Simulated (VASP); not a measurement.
# Ti2HRh6 (Pmmm) in VASP: single point with PBE

Aim: the single point of Ti2HRh6 with PBE.

All numbers are computed with VASP 6.6.1; they aren't measurements. Logs are shortened: lines on timing, memory, paths and dates and some standing lists are left out, and cuts for length are marked.

### 1 The cell of the first run

Symmetry: Pmmm, No. 47, orthorhombic system. Conventional cell: a = 3.846 Å, b = 3.929 Å, c = 7.689 Å, α = 90.00°, β = 90.00°, γ = 90.00°. Within 2.6 Å of Ti (site symmetry mmm) lie 2 H at 1.96 Å. Ti (site symmetry mmm) has 12 Rh at 2.71 to 2.75 Å within 3.6 Å. Rh (site symmetry mmm) has 8 Rh at 2.70 to 2.74 Å and 4 Ti at 2.75 Å within 3.6 Å. Rh (site symmetry mmm) has 2 H at 1.92 Å within 2.5 Å. Rh (site symmetry mm2) has 1 H at 1.94 Å and 8 Rh at 2.70 to 2.75 Å and 4 Ti at 2.73 to 2.76 Å within 2.8 Å. Within 3.6 Å of Rh (site symmetry mm2) lie 4 Ti at 2.71 to 2.73 Å and 8 Rh at 2.74 to 2.76 Å and 4 H at 3.37 Å. H (site symmetry mmm) has 4 Rh at 1.92 to 1.94 Å and 2 Ti at 1.96 Å within 2.5 Å.

### 2 Single point, PBE

Contents of INCAR:

```
SYSTEM = Ti2HRh6
  PREC = Accurate
  ENCUT = 520
  EDIFF = 1E-7
  ISMEAR = 0
  SIGMA = 0.1
  LREAL = .FALSE.
  LASPH = .TRUE.
  NELM = 100
  ALGO = Normal
  ISIF = 2
  LWAVE = .FALSE.
  LCHARG = .TRUE.
  GGA = PE
  LELF = .TRUE.
  LVHAR = .TRUE.
  NBANDS = 68
```

Contents of KPOINTS:

```
Automatic mesh
0
G
  4 8 8
  0 0 0
```

Contents of POSCAR:

```
Ti2HRh6
1.0
    7.6891577210      0.0000000000      0.0000000000
    0.0000000000      3.8459263397      0.0000000000
    0.0000000000      0.0000000000      3.9288944828
Ti Rh H
2 6 1
Direct
    0.0000000000      0.0000000000      0.0000000000
    0.5000000000      0.0000000000      0.0000000000
    0.5000000000      0.5000000000      0.5000000000
    0.0000000000      0.5000000000      0.5000000000
    0.2528526431      0.0000000000      0.5000000000
    0.7471473569      0.0000000000      0.5000000000
    0.2524551891      0.5000000000      0.0000000000
    0.7475448109      0.5000000000      0.0000000000
    0.0000000000      0.0000000000      0.5000000000
```

Potentials or basis: VASP PAW PBE potentials, release 64 (Ti_sv, Rh_pv, H).

The run is started by

```sh
$ cat potpaw_PBE.64/Ti_sv/POTCAR potpaw_PBE.64/Rh_pv/POTCAR potpaw_PBE.64/H/POTCAR > POTCAR
$ mpirun -np 1 vasp_std > vasp.out
```

OUTCAR:

```text
SYSTEM = Ti2HRh6
   PREC = Accurate
   ENCUT = 520
   EDIFF = 1E-7
   ISMEAR = 0
   LREAL = .FALSE.
   LASPH = .TRUE.
   NELM = 100
   ISIF = 2
   GGA = PE

 ion  position               nearest neighbor table
   1  0.000  0.000  0.000-   7 2.73   8 2.73   7 2.73   8 2.73   4 2.75   4 2.75   4 2.75   4 2.75
                             6 2.76   5 2.76   5 2.76   6 2.76
   2  0.500  0.000  0.000-   7 2.71   8 2.71   7 2.71   8 2.71   5 2.73   6 2.73   5 2.73   6 2.73
                             3 2.75   3 2.75   3 2.75   3 2.75
   3  0.500  0.500  0.500-   5 2.70   6 2.70   5 2.70   6 2.70   7 2.74   8 2.74   7 2.74   8 2.74
                             2 2.75   2 2.75   2 2.75   2 2.75
   4  0.000  0.500  0.500-   9 1.92   9 1.92   5 2.73   5 2.73   6 2.73   6 2.73   1 2.75   1 2.75
                             1 2.75   1 2.75   8 2.76   7 2.76   8 2.76   7 2.76
   5  0.253  0.000  0.500-   9 1.94   3 2.70   3 2.70   2 2.73   2 2.73   4 2.73   4 2.73   7 2.75
                             7 2.75   7 2.75   7 2.75   1 2.76   1 2.76
   6  0.747  0.000  0.500-   9 1.94   3 2.70   3 2.70   2 2.73   2 2.73   4 2.73   4 2.73   8 2.75
                             8 2.75   8 2.75   8 2.75   1 2.76   1 2.76
   7  0.252  0.500  0.000-   2 2.71   2 2.71   1 2.73   1 2.73   3 2.74   3 2.74   5 2.75   5 2.75
                             5 2.75   5 2.75   4 2.76   4 2.76
   8  0.748  0.500  0.000-   2 2.71   2 2.71   1 2.73   1 2.73   3 2.74   3 2.74   6 2.75   6 2.75
                             6 2.75   6 2.75   4 2.76   4 2.76
   9  0.000  0.000  0.500-   4 1.92   4 1.92   6 1.94   5 1.94

  LATTYP: Found a simple orthorhombic cell.
 ALAT       =     3.8459263397
 B/A-ratio  =     1.0215729933
 C/A-ratio  =     1.9992992694

  Lattice vectors:

 A1 = (   0.0000000000,   3.8459263397,   0.0000000000)
 A2 = (   0.0000000000,   0.0000000000,   3.9288944828)
 A3 = (   7.6891577210,   0.0000000000,   0.0000000000)

Analysis of symmetry for initial positions (statically):
=====================================================================
 Subroutine PRICEL returns:
 Original cell was already a primitive cell.

 Routine SETGRP: Setting up the symmetry group for a
 simple orthorhombic supercell.

 Subroutine GETGRP returns: Found  8 space group operations
 (whereof  8 operations were pure point group operations)
 out of a pool of  8 trial point group operations.

The static configuration has the point symmetry D_2h.

Analysis of symmetry for dynamics (positions and initial velocities):
=====================================================================
 Subroutine PRICEL returns:
 Original cell was already a primitive cell.

 Routine SETGRP: Setting up the symmetry group for a
 simple orthorhombic supercell.

 Subroutine GETGRP returns: Found  8 space group operations
 (whereof  8 operations were pure point group operations)
 out of a pool of  8 trial point group operations.

The dynamic configuration has the point symmetry D_2h.

 Subroutine INISYM returns: Found  8 space group operations
 (whereof  8 operations are pure point group operations),
 and found     1 'primitive' translations

----------------------------------------------------------------------------------------

                                     Primitive cell

  volume of cell :     116.1850

  direct lattice vectors                    reciprocal lattice vectors
     7.689157721  0.000000000  0.000000000     0.130053256  0.000000000  0.000000000
     0.000000000  3.845926340  0.000000000     0.000000000  0.260015380  0.000000000
     0.000000000  0.000000000  3.928894483     0.000000000  0.000000000  0.254524524

  length of vectors
     7.689157721  3.845926340  3.928894483     0.130053256  0.260015380  0.254524524

  position of ions in fractional coordinates (direct lattice)
     0.000000000  0.000000000  0.000000000
     0.500000000  0.000000000  0.000000000
     0.500000000  0.500000000  0.500000000
     0.000000000  0.500000000  0.500000000
     0.252852643  0.000000000  0.500000000
     0.747147357  0.000000000  0.500000000
     0.252455189  0.500000000  0.000000000
     0.747544811  0.500000000  0.000000000
     0.000000000  0.000000000  0.500000000

  ion indices of the primitive-cell ions
   primitive index   ion index
                 1           1
                 2           2
                 3           3
                 4           4
                 5           5
                 6           6
                 7           7
                 8           8
                 9           9

----------------------------------------------------------------------------------------

 KPOINTS: Automatic mesh

Automatic generation of k-mesh.
 Grid dimensions read from file:
 generate k-points for:    4    8    8

 Generating k-lattice:

  Cartesian coordinates                     Fractional coordinates (reciprocal lattice)
     0.032513314  0.000000000  0.000000000     0.250000000  0.000000000  0.000000000
     0.000000000  0.032501923  0.000000000     0.000000000  0.125000000  0.000000000
     0.000000000  0.000000000  0.031815566     0.000000000  0.000000000  0.125000000

  Length of vectors
     0.032513314  0.032501923  0.031815566

  Shift w.r.t. Gamma in fractional coordinates (k-lattice)
     0.000000000  0.000000000  0.000000000

 Subroutine IBZKPT returns following result:
 ===========================================

 Found     75 irreducible k-points:

 Following reciprocal coordinates:
            Coordinates               Weight
  0.000000  0.000000  0.000000      1.000000
  0.250000  0.000000  0.000000      2.000000
  0.500000  0.000000  0.000000      1.000000
  0.000000  0.125000  0.000000      2.000000
  0.250000  0.125000  0.000000      4.000000
  0.500000  0.125000  0.000000      2.000000
[... 16 lines left out ...]
  0.250000  0.250000  0.125000      8.000000
  0.500000  0.250000  0.125000      4.000000
 [... further k-points ...]
   k-points           NKPTS =     75   k-points in BZ     NKDIM =     75   number of bands    NBANDS=     68
   number of dos      NEDOS =    301   number of ions     NIONS =      9
   total plane-waves  NPLWV =  54000
   dimension x,y,z NGX =    60 NGY =   30 NGZ =   30
   dimension x,y,z NGXF=   120 NGYF=   60 NGZF=   60
   ions per type =               2   6   1
   NGX,Y,Z   is equivalent  to a cutoff of  12.97, 12.97, 12.69 a.u.
   NGXF,Y,Z  is equivalent  to a cutoff of  25.94, 25.94, 25.39 a.u.
 SYSTEM =  Ti2HRh6
   PREC   = accura    normal or accurate (medium, high low for compatibility)
   ISTART =      0    job   : 0-new  1-cont  2-samecut
   ICHARG =      2    charge: 1-file 2-atom 10-const
   ISPIN  =      1    spin polarized calculation?
   LNONCOLLINEAR =      F non collinear calculations
   LSORBIT =      F    spin-orbit coupling
   LASPH  =      T    aspherical Exc in radial PAW
   ENCUT  =  520.0 eV  38.22 Ry    6.18 a.u.  14.30  7.15  7.31*2*pi/ulx,y,z
   NELM   =    100;   NELMIN=  2; NELMDL= -5     # of ELM steps
   EDIFF  = 0.1E-06   stopping-criterion for ELM
   LREAL  =      F    real-space projection
   EDIFFG = 0.1E-05   stopping-criterion for IOM
   NSW    =      0    number of steps for IOM
   IBRION =     -1    ionic relax: 0-MD 1-quasi-New 2-CG
   NFREE  =      0    steps in history (QN), initial steepest desc. (CG)
   ISIF   =      2    stress and relaxation
   ISYM   =      2    0-nonsym 1-usesym 2-fastsym
   POTIM  = 0.5000    time-step for ionic-motion
   TEBEG  =    0.0;   TEEND  =   0.0 temperature during run
   PSTRESS=    0.0 pullay stress
   NELECT =     115.0000    total number of electrons
   NUPDOWN=      -1.0000    fix difference up-down
   EMIN   =  10.00;   EMAX   =-10.00  energy-range for DOS
   EFERMI =   0.00;   METHOD = LEGACY
   ISMEAR =     0;   SIGMA  =   0.10  broadening in eV -4-tet -1-fermi 0-gaus
   EFERMI_NEDOS =   21; number of points for ismear=-14 and -15
   IALGO  =     38    algorithm
   IMIX   =      4    mixing-type and parameters
     AMIX     =   0.40;   BMIX     =  1.00
     AMIX_MAG =   1.60;   BMIX_MAG =  1.00
  volume/ion in A,a.u.               =      12.91        87.12
  Fermi-wavevector in a.u.,A,eV,Ry     =   1.631514  3.083114 36.216494  2.661837
  Thomas-Fermi vector in A             =   2.723637
   LORBIT       =      0    0 simple, 1 ext, 2 COOP (PROOUT), +10 PAW based schemes
   GGA     = PE    functional components
   LHFCALC =     F    Hartree Fock is set to
   AEXX    =    0.0000 exact exchange contribution
   IVDW    =     0    specifies the selected vdW correction
   LEPSILON=     F    determine dielectric tensor
   LRPA    =     F    only Hartree local field effects (RPA)
 non-spin polarized calculation
 Gauss-broadening in eV      SIGMA  =   0.10
  energy-cutoff  :      520.00
  volume of cell :      116.19
 maximum number of plane-waves:      3152
 NGX is ok and might be reduce to    60
   NGX = 29   NGY = 15   NGZ = 15

 number of electron     115.0000020 magnetization

 Free energy of the ion-electron system (eV)
  ---------------------------------------------------
  ext. energy  EPLUGINS =         0.00000000
  ---------------------------------------------------
  free energy    TOTEN  =       -67.65555311 eV

  energy without entropy =      -67.62783849  energy(sigma->0) =      -67.64169580

 E-fermi :  10.8509     XC(G=0): -13.4385

 val. band max:       10.8465410153   @ k =   0.0000   0.0000   0.2500
 cond. band min:      10.8509664666   @ k =   0.5000   0.3750   0.0000
 fundamental gap:      0.0044254513
 Fermi energy:        10.8508522740

 k-point     1 :       0.0000    0.0000    0.0000
  band No.  band energies     occupation
      1     -46.3335      2.00000
      2     -46.2385      2.00000
      3     -35.7519      2.00000
      4     -35.6869      2.00000
      5     -35.6450      2.00000
      6     -35.5558      2.00000
[... 60 lines left out ...]
     67      13.8135      0.00000
     68      13.8201      0.00000

 k-point     2 :       0.2500    0.0000    0.0000
  band No.  band energies     occupation
      1     -46.3335      2.00000
      2     -46.2385      2.00000
      3     -35.7485      2.00000
      4     -35.6737      2.00000
      5     -35.6366      2.00000
      6     -35.5805      2.00000
[... 60 lines left out ...]
     67      13.3101      0.00000
     68      13.7036      0.00000

 k-point     3 :       0.5000    0.0000    0.0000
  band No.  band energies     occupation
      1     -46.3335      2.00000
      2     -46.2385      2.00000
      3     -35.7447      2.00000
      4     -35.6470      2.00000
      5     -35.6214      2.00000
      6     -35.6180      2.00000
[... 1480 lines left out ...]
     67      13.0553      0.00000
     68      13.2950      0.00000

 k-point    24 :       0.5000    0.2500    0.1250
  band No.  band energies     occupation
      1     -46.3332      2.00000
      2     -46.2383      2.00000
      3     -35.7716      2.00000
      4     -35.6753      2.00000
      5     -35.6130      2.00000
      6     -35.5655      2.00000
[... 60 lines left out ...]
     67      13.1672      0.00000
     68      13.1794      0.00000

 [... further k-points ...]
[... 5 lines left out ...]
  --------------------------------------------------------------------------------------
  -------------------------------------------------------------------------------------
  Total        0.0459035      0.0615329     -0.0102229      0.0000000      0.0000000      0.0000000
  in kB        0.6330032      0.8485320     -0.1409722      0.0000000      0.0000000      0.0000000
  external PRESSURE =       0.4468543 kB  Pullay stress =       0.0000000 kB

 VOLUME and BASIS-vectors are now :
 -----------------------------------------------------------------------------
  energy-cutoff  :      520.00
  volume of cell :      116.19
      direct lattice vectors                 reciprocal lattice vectors
     7.689157721  0.000000000  0.000000000     0.130053256  0.000000000  0.000000000
     0.000000000  3.845926340  0.000000000     0.000000000  0.260015380  0.000000000
     0.000000000  0.000000000  3.928894483     0.000000000  0.000000000  0.254524524

 POSITION                                       TOTAL-FORCE (eV/Angst)
 -----------------------------------------------------------------------------------
      0.00000      0.00000      0.00000         0.000000      0.000000      0.000000
      3.84458      0.00000      0.00000         0.000000      0.000000      0.000000
      3.84458      1.92296      1.96445         0.000000      0.000000      0.000000
      0.00000      1.92296      1.96445         0.000000      0.000000      0.000000
      1.94422      0.00000      1.96445         0.001844      0.000000      0.000000
      5.74493      0.00000      1.96445        -0.001844      0.000000      0.000000
      1.94117      1.92296      0.00000        -0.008625      0.000000      0.000000
      5.74799      1.92296      0.00000         0.008625      0.000000     -0.000000
      0.00000      0.00000      1.96445         0.000000      0.000000      0.000000
 -----------------------------------------------------------------------------------
    total drift:                                0.000000      0.000000      0.000000

  FREE ENERGIE OF THE ION-ELECTRON SYSTEM (eV)
  ---------------------------------------------------
  free  energy   TOTEN  =       -67.6555531068 eV

  energy  without entropy=      -67.6278384932  energy(sigma->0) =      -67.64169580
```

Run time: 11 min. Hardware: 1 thread of Intel Xeon Platinum 8124M at 3.00GHz (Skylake/Cascade Lake), shared host; peak memory 0.53 GiB.

Results:

- Free energy: -67.6556 eV
- Pressure: 0.0 GPa
- Largest force: 0.009 eV/Å
- Band gap on the k mesh: zero (an odd number of electrons rules out a gap without spin polarisation)

Forces on the atoms (eV/Å):
```
Ti   0.000  0.000  0.000
Ti   0.000  0.000  0.000
Rh   0.000  0.000  0.000
Rh   0.000  0.000  0.000
Rh   0.002  0.000  0.000
Rh  -0.002  0.000  0.000
Rh  -0.009  0.000  0.000
Rh   0.009  0.000  0.000
H    0.000  0.000  0.000
```

Stress tensor (GPa, compression positive):
```
 0.06  0.00  0.00
 0.00  0.08  0.00
 0.00  0.00 -0.01
```

Levels at points of the mesh, in eV from the Fermi level:
| k point | band 56 | band 57 | band 58 | band 59 | band 60 | band 61 |
| --- | --- | --- | --- | --- | --- | --- |
| (0.00, 0.00, 0.00) | 0.86 | 0.90 | 1.09 | 1.09 | 1.09 | 1.16 |
| (0.50, 0.00, 0.00) | 0.04 | 0.72 | 0.83 | 1.09 | 1.09 | 1.58 |
| (0.00, 0.50, 0.00) | -0.99 | -0.81 | -0.74 | -0.05 | 0.83 | 0.92 |
| (0.50, 0.50, 0.00) | -0.78 | -0.74 | -0.47 | -0.06 | 0.01 | 1.19 |
| (0.00, 0.00, 0.50) | -1.00 | -0.85 | -0.83 | -0.07 | 0.84 | 0.91 |
| (0.50, 0.00, 0.50) | -0.83 | -0.36 | -0.31 | -0.10 | -0.02 | 1.07 |
| (0.00, 0.50, 0.50) | -0.85 | 0.68 | 0.68 | 0.70 | 0.97 | 0.98 |
| (0.50, 0.50, 0.50) | -0.93 | -0.48 | -0.45 | -0.01 | 0.19 | 1.12 |
